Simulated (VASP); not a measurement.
# SbAs (R-3m) in VASP: further runs

SbAs is run at these levels: PBEsol; tasks: single point.

All numbers are computed with VASP 6.6.1; they aren't measurements. Logs are shortened: lines on timing, memory, paths and dates and some standing lists are left out, and cuts for length are marked.

### Step 1. The cell of the first run

Symmetry: R-3m, No. 166, trigonal system. The conventional cell has a = 3.945 Å, b = 3.945 Å, c = 10.837 Å, α = 90.00°, β = 90.00°, γ = 120.00°. Within 4.0 Å of Sb (site symmetry -3m) lie 6 As at 2.91 Å and 6 Sb at 3.94 Å. As (site symmetry -3m) has 6 Sb at 2.91 Å and 6 As at 3.94 Å within 4.0 Å.

### Step 2. Single point, PBEsol (strain -0.0200 x Voigt [1, 1, 0, 0, 0, 0])

INCAR reads:

```
SYSTEM = SbAs
ALGO = Normal ; EDIFF = 1E-6
ENCUT = 520 ; GGA = PS
ISIF = 2 ; ISMEAR = 0
LASPH = .TRUE. ; LCHARG = .FALSE.
LREAL = .FALSE. ; LWAVE = .FALSE.
NBANDS = 12 ; NELM = 80
PREC = Accurate ; SIGMA = 0.15
```

KPOINTS reads:

```
k-points
0
G
  12 12 12
  0 0 0
```

POSCAR reads:

```
SbAs
1.0
    1.9724938833      1.1388198745      3.6123300000
   -1.9724938833      1.1388198745      3.6123300000
    0.0000000000     -2.2776397490      3.6123300000
Sb As
1 1
Direct
    0.5000000000      0.5000000000      0.5000000000
    0.0000000000      0.0000000000      0.0000000000
```

Potentials or basis: VASP PAW PBE potentials, release 64 (Sb, As).

The run is started by

```sh
cat potpaw_PBE.64/Sb/POTCAR potpaw_PBE.64/As/POTCAR > POTCAR
mpirun -np 1 vasp_std > vasp.out
```

OUTCAR:

```text
SYSTEM = SbAs
   EDIFF = 1E-6
   ENCUT = 520
   GGA = PS
   ISIF = 2
   ISMEAR = 0
   LASPH = .TRUE.
   LREAL = .FALSE.
   NELM = 80
   PREC = Accurate

 ion  position               nearest neighbor table
   1  0.500  0.500  0.500-   2 2.91   2 2.91   2 2.91   2 2.91   2 2.91   2 2.91
   2  0.000  0.000  0.000-   1 2.91   1 2.91   1 2.91   1 2.91   1 2.91   1 2.91

  LATTYP: Found a trigonal (rhomboedric) cell.
 ALAT       =     4.2704298209
 COS(alpha) =     0.5733044166

  Lattice vectors:

 A1 = (   1.9724938833,   1.1388198745,   3.6123300000)
 A2 = (  -1.9724938833,   1.1388198745,   3.6123300000)
 A3 = (   0.0000000000,  -2.2776397490,   3.6123300000)

Analysis of symmetry for initial positions (statically):
=====================================================================
 Subroutine PRICEL returns:
 Original cell was already a primitive cell.

 Routine SETGRP: Setting up the symmetry group for a
 trigonal (rhombohedral) supercell.

 Subroutine GETGRP returns: Found 12 space group operations
 (whereof 12 operations were pure point group operations)
 out of a pool of 12 trial point group operations.

The static configuration has the point symmetry D_3d.

Analysis of symmetry for dynamics (positions and initial velocities):
=====================================================================
 Subroutine PRICEL returns:
 Original cell was already a primitive cell.

 Routine SETGRP: Setting up the symmetry group for a
 trigonal (rhombohedral) supercell.

 Subroutine GETGRP returns: Found 12 space group operations
 (whereof 12 operations were pure point group operations)
 out of a pool of 12 trial point group operations.

The dynamic configuration has the point symmetry D_3d.

 Subroutine INISYM returns: Found 12 space group operations
 (whereof 12 operations are pure point group operations),
 and found     1 'primitive' translations

----------------------------------------------------------------------------------------

                                     Primitive cell

  volume of cell :      48.6866

  direct lattice vectors                    reciprocal lattice vectors
     1.972493883  1.138819874  3.612330000     0.253486211  0.146350332  0.092276545
    -1.972493883  1.138819874  3.612330000    -0.253486211  0.146350332  0.092276545
     0.000000000 -2.277639749  3.612330000     0.000000000 -0.292700664  0.092276545

  length of vectors
     4.270429821  4.270429821  4.270429821     0.306901677  0.306901677  0.306901677

  position of ions in fractional coordinates (direct lattice)
     0.500000000  0.500000000  0.500000000
     0.000000000  0.000000000  0.000000000

  ion indices of the primitive-cell ions
   primitive index   ion index
                 1           1
                 2           2

----------------------------------------------------------------------------------------

 KPOINTS: k-points

Automatic generation of k-mesh.
 Grid dimensions read from file:
 generate k-points for:   12   12   12

 Generating k-lattice:

  Cartesian coordinates                     Fractional coordinates (reciprocal lattice)
     0.021123851  0.012195861  0.007689712     0.083333333 -0.000000000  0.000000000
    -0.021123851  0.012195861  0.007689712    -0.000000000  0.083333333  0.000000000
     0.000000000 -0.024391722  0.007689712     0.000000000  0.000000000  0.083333333

  Length of vectors
     0.025575140  0.025575140  0.025575140

  Shift w.r.t. Gamma in fractional coordinates (k-lattice)
     0.000000000  0.000000000  0.000000000

 Subroutine IBZKPT returns following result:
 ===========================================

 Found    189 irreducible k-points:

 Following reciprocal coordinates:
            Coordinates               Weight
  0.000000  0.000000  0.000000      1.000000
  0.083333  0.000000  0.000000      6.000000
  0.166667  0.000000  0.000000      6.000000
  0.250000  0.000000  0.000000      6.000000
  0.333333  0.000000 -0.000000      6.000000
  0.416667  0.000000 -0.000000      6.000000
[... 16 lines left out ...]
  0.500000  0.166667  0.000000     12.000000
 -0.416667  0.166667 -0.000000     12.000000
 [... further k-points ...]
   k-points           NKPTS =    189   k-points in BZ     NKDIM =    189   number of bands    NBANDS=     12
   number of dos      NEDOS =    301   number of ions     NIONS =      2
   total plane-waves  NPLWV =  32768
   dimension x,y,z NGX =    32 NGY =   32 NGZ =   32
   dimension x,y,z NGXF=    64 NGYF=   64 NGZF=   64
   ions per type =               1   1
   NGX,Y,Z   is equivalent  to a cutoff of  12.46, 12.46, 12.46 a.u.
   NGXF,Y,Z  is equivalent  to a cutoff of  24.91, 24.91, 24.91 a.u.
 SYSTEM =  SbAs
   PREC   = accura    normal or accurate (medium, high low for compatibility)
   ISTART =      0    job   : 0-new  1-cont  2-samecut
   ICHARG =      2    charge: 1-file 2-atom 10-const
   ISPIN  =      1    spin polarized calculation?
   LNONCOLLINEAR =      F non collinear calculations
   LSORBIT =      F    spin-orbit coupling
   LASPH  =      T    aspherical Exc in radial PAW
   ENCUT  =  520.0 eV  38.22 Ry    6.18 a.u.   7.94  7.94  7.94*2*pi/ulx,y,z
   NELM   =     80;   NELMIN=  2; NELMDL= -5     # of ELM steps
   EDIFF  = 0.1E-05   stopping-criterion for ELM
   LREAL  =      F    real-space projection
   EDIFFG = 0.1E-04   stopping-criterion for IOM
   NSW    =      0    number of steps for IOM
   IBRION =     -1    ionic relax: 0-MD 1-quasi-New 2-CG
   NFREE  =      0    steps in history (QN), initial steepest desc. (CG)
   ISIF   =      2    stress and relaxation
   ISYM   =      2    0-nonsym 1-usesym 2-fastsym
   POTIM  = 0.5000    time-step for ionic-motion
   TEBEG  =    0.0;   TEEND  =   0.0 temperature during run
   PSTRESS=    0.0 pullay stress
   NELECT =      10.0000    total number of electrons
   NUPDOWN=      -1.0000    fix difference up-down
   EMIN   =  10.00;   EMAX   =-10.00  energy-range for DOS
   EFERMI =   0.00;   METHOD = LEGACY
   ISMEAR =     0;   SIGMA  =   0.15  broadening in eV -4-tet -1-fermi 0-gaus
   EFERMI_NEDOS =   21; number of points for ismear=-14 and -15
   IALGO  =     38    algorithm
   IMIX   =      4    mixing-type and parameters
     AMIX     =   0.40;   BMIX     =  1.00
     AMIX_MAG =   1.60;   BMIX_MAG =  1.00
  volume/ion in A,a.u.               =      24.34       164.28
  Fermi-wavevector in a.u.,A,eV,Ry     =   0.965914  1.825312 12.694093  0.932989
  Thomas-Fermi vector in A             =   2.095671
   LORBIT       =      0    0 simple, 1 ext, 2 COOP (PROOUT), +10 PAW based schemes
   GGA     = PS    functional components
   LHFCALC =     F    Hartree Fock is set to
   AEXX    =    0.0000 exact exchange contribution
   IVDW    =     0    specifies the selected vdW correction
   LEPSILON=     F    determine dielectric tensor
   LRPA    =     F    only Hartree local field effects (RPA)
 non-spin polarized calculation
 Gauss-broadening in eV      SIGMA  =   0.15
  energy-cutoff  :      520.00
  volume of cell :       48.69
 maximum number of plane-waves:      1337
   NGX = 15   NGY = 15   NGZ = 15

 number of electron      10.0000001 magnetization

 Free energy of the ion-electron system (eV)
  ---------------------------------------------------
  ext. energy  EPLUGINS =         0.00000000
  ---------------------------------------------------
  free energy    TOTEN  =        -9.57238265 eV

  energy without entropy =       -9.56325159  energy(sigma->0) =       -9.56781712

 E-fermi :   6.7194     XC(G=0): -10.1799

 val. band max:        6.7161726768   @ k =  -0.2500   0.5000   0.2500
 cond. band min:       6.7229100580   @ k =   0.2500   0.0833   0.0000
 fundamental gap:      0.0067373812
 Fermi energy:         6.7193943141

 k-point     1 :       0.0000    0.0000    0.0000
  band No.  band energies     occupation
      1      -6.9606      2.00000
      2       1.7295      2.00000
      3       3.9926      2.00000
      4       5.5090      2.00000
      5       5.5090      2.00000
      6      10.4122      0.00000
      7      10.4122      0.00000
      8      10.9341      0.00000
      9      11.2818      0.00000
     10      12.6363      0.00000
     11      12.6363      0.00000
     12      14.5432      0.00000

 k-point     2 :       0.0833    0.0000    0.0000
  band No.  band energies     occupation
      1      -6.8727      2.00000
      2       1.3969      2.00000
      3       4.0968      2.00000
      4       5.4989      2.00000
      5       5.5357      2.00000
      6       9.9917      0.00000
      7      10.0123      0.00000
      8      10.4749      0.00000
      9      11.5471      0.00000
     10      12.3560      0.00000
     11      12.8421      0.00000
     12      15.0774      0.00000

 k-point     3 :       0.1667    0.0000    0.0000
  band No.  band energies     occupation
      1      -6.6104      2.00000
      2       0.5836      2.00000
      3       4.2715      2.00000
      4       5.4853      2.00000
      5       5.6471      2.00000
      6       9.0585      0.00000
      7       9.1827      0.00000
      8       9.6371      0.00000
      9      11.9766      0.00000
     10      12.3995      0.00000
     11      13.4193      0.00000
     12      16.3271      0.00000
[... 286 lines left out ...]
 k-point    23 :       0.5000    0.1667    0.0000
  band No.  band energies     occupation
      1      -4.4898      2.00000
      2      -2.6690      2.00000
      3       3.4509      2.00000
      4       3.8639      2.00000
      5       4.7048      2.00000
      6       7.8878      0.00000
      7       8.9293      0.00000
      8      10.0501      0.00000
      9      13.7497      0.00000
     10      15.2787      0.00000
     11      16.2122      0.00000
     12      17.9262      0.00000

 k-point    24 :      -0.4167    0.1667   -0.0000
  band No.  band energies     occupation
      1      -4.2662      2.00000
      2      -2.9342      2.00000
      3       3.1436      2.00000
      4       4.3209      2.00000
      5       5.0086      2.00000
      6       7.2735      0.00000
      7       8.3056      0.00000
      8      10.5022      0.00000
      9      13.9364      0.00000
     10      15.3826      0.00000
     11      16.2952      0.00000
     12      17.5129      0.00000

 [... further k-points ...]

------------------------ aborting loop because EDIFF is reached ----------------------------------------

  FORCE on cell =-STRESS in cart. coord.  units (eV):
  Direction    XX          YY          ZZ          XY          YZ          ZX
  --------------------------------------------------------------------------------------
  -------------------------------------------------------------------------------------
  Total       -0.0354837     -0.0354837     -1.3616791      0.0000000      0.0000000      0.0000000
  in kB       -1.1676981     -1.1676981    -44.8101061      0.0000000      0.0000000      0.0000000
  external PRESSURE =     -15.7151674 kB  Pullay stress =       0.0000000 kB

 VOLUME and BASIS-vectors are now :
 -----------------------------------------------------------------------------
  energy-cutoff  :      520.00
  volume of cell :       48.69
      direct lattice vectors                 reciprocal lattice vectors
     1.972493883  1.138819874  3.612330000     0.253486211  0.146350332  0.092276545
    -1.972493883  1.138819874  3.612330000    -0.253486211  0.146350332  0.092276545
     0.000000000 -2.277639749  3.612330000     0.000000000 -0.292700664  0.092276545

 POSITION                                       TOTAL-FORCE (eV/Angst)
 -----------------------------------------------------------------------------------
      0.00000      0.00000      5.41850         0.000000      0.000000     -0.000000
      0.00000      0.00000      0.00000         0.000000     -0.000000      0.000000
 -----------------------------------------------------------------------------------
    total drift:                               -0.000000     -0.000000     -0.000000

  FREE ENERGIE OF THE ION-ELECTRON SYSTEM (eV)
  ---------------------------------------------------
  free  energy   TOTEN  =        -9.5723826489 eV

  energy  without entropy=       -9.5632515904  energy(sigma->0) =       -9.56781712
```

Wall time 1.8 min (1 thread of Intel Xeon 8259CL, shared host); peak memory 0.27 GiB.

What came out:

| Item | Value |
| --- | --- |
| Free energy | -9.5724 eV |
| Pressure | -1.6 GPa |
| Band gap on the k mesh | zero (bands 5 and 6 overlap by 1.43 eV) |

Caveat: the cell differs from its parent crystal (strain -0.0200 x Voigt [1, 1, 0, 0, 0, 0]); the PAW data sets were made with another functional, which shifts forces and pressure a little; spin-orbit coupling is left out, which moves the levels of the heavy elements.

### Step 3. Single point, PBEsol (strain -0.0150 x Voigt [1, 1, 0, 0, 0, 0])

INCAR reads:

```
SYSTEM = SbAs
PREC     = Accurate       ! precision mode
ENCUT    = 520            ! plane-wave cutoff, eV
EDIFF    = 1E-7           ! SCF threshold, eV
ISMEAR   = 0              ! smearing method
SIGMA    = 0.15           ! smearing width, eV
LREAL    = .False.        ! projectors in reciprocal space
LASPH    = .True.         ! aspherical terms in the spheres
NELM     = 100            ! most SCF steps
ALGO     = Normal         ! electronic algorithm
ISIF     = 2              ! what is computed and relaxed
LWAVE    = .False.        ! write WAVECAR
LCHARG   = .False.        ! write CHGCAR
GGA      = PS             ! functional
NBANDS   = 12             ! bands
```

KPOINTS reads:

```
regular mesh
0
Gamma
  12 12 12
  0 0 0
```

POSCAR reads:

```
SbAs
1.0
    1.9825576276      1.1446301800      3.6123300000
   -1.9825576276      1.1446301800      3.6123300000
    0.0000000000     -2.2892603600      3.6123300000
Sb As
1 1
Direct
    0.5000000000      0.5000000000      0.5000000000
    0.0000000000      0.0000000000      0.0000000000
```

Potentials or basis: VASP PAW PBE potentials, release 64 (Sb, As).

The run is started by

```sh
cat potpaw_PBE.64/Sb/POTCAR potpaw_PBE.64/As/POTCAR > POTCAR
mpirun -np 1 vasp_std > vasp.out
```

Wall time 2 min (1 thread of Intel Xeon 8259CL, shared host); peak memory 0.27 GiB.

The run converged. Its results:

```yaml
Free_energy: -9.5709 eV
Pressure: -2.2 GPa
Band_gap_on_the_k_mesh: zero (bands 5 and 6 overlap by 1.35 eV)
```

Stress tensor (GPa, compression positive):
```
-0.84  0.00  0.00
 0.00 -0.84  0.00
 0.00  0.00 -5.01
```

Levels at points of the mesh, in eV from the Fermi level:
| k point | band 3 | band 4 | band 5 | band 6 | band 7 | band 8 |
| --- | --- | --- | --- | --- | --- | --- |
| (0.00, 0.00, 0.00) | -2.65 | -1.22 | -1.22 | 3.66 | 3.66 | 4.16 |
| (0.50, 0.00, 0.00) | -1.39 | -1.02 | -0.80 | -0.09 | -0.03 | 0.49 |
| (0.50, 0.50, 0.00) | -6.17 | -4.26 | -3.35 | 2.37 | 5.47 | 5.74 |
| (0.50, 0.50, 0.50) | -0.43 | -0.43 | 0.43 | 0.43 | 0.58 | 1.46 |

Caveat: the cell differs from its parent crystal (strain -0.0150 x Voigt [1, 1, 0, 0, 0, 0]); the PAW data sets were made with another functional, which shifts forces and pressure a little; spin-orbit coupling is left out, which moves the levels of the heavy elements.

(Continued in part 2 of 3.)
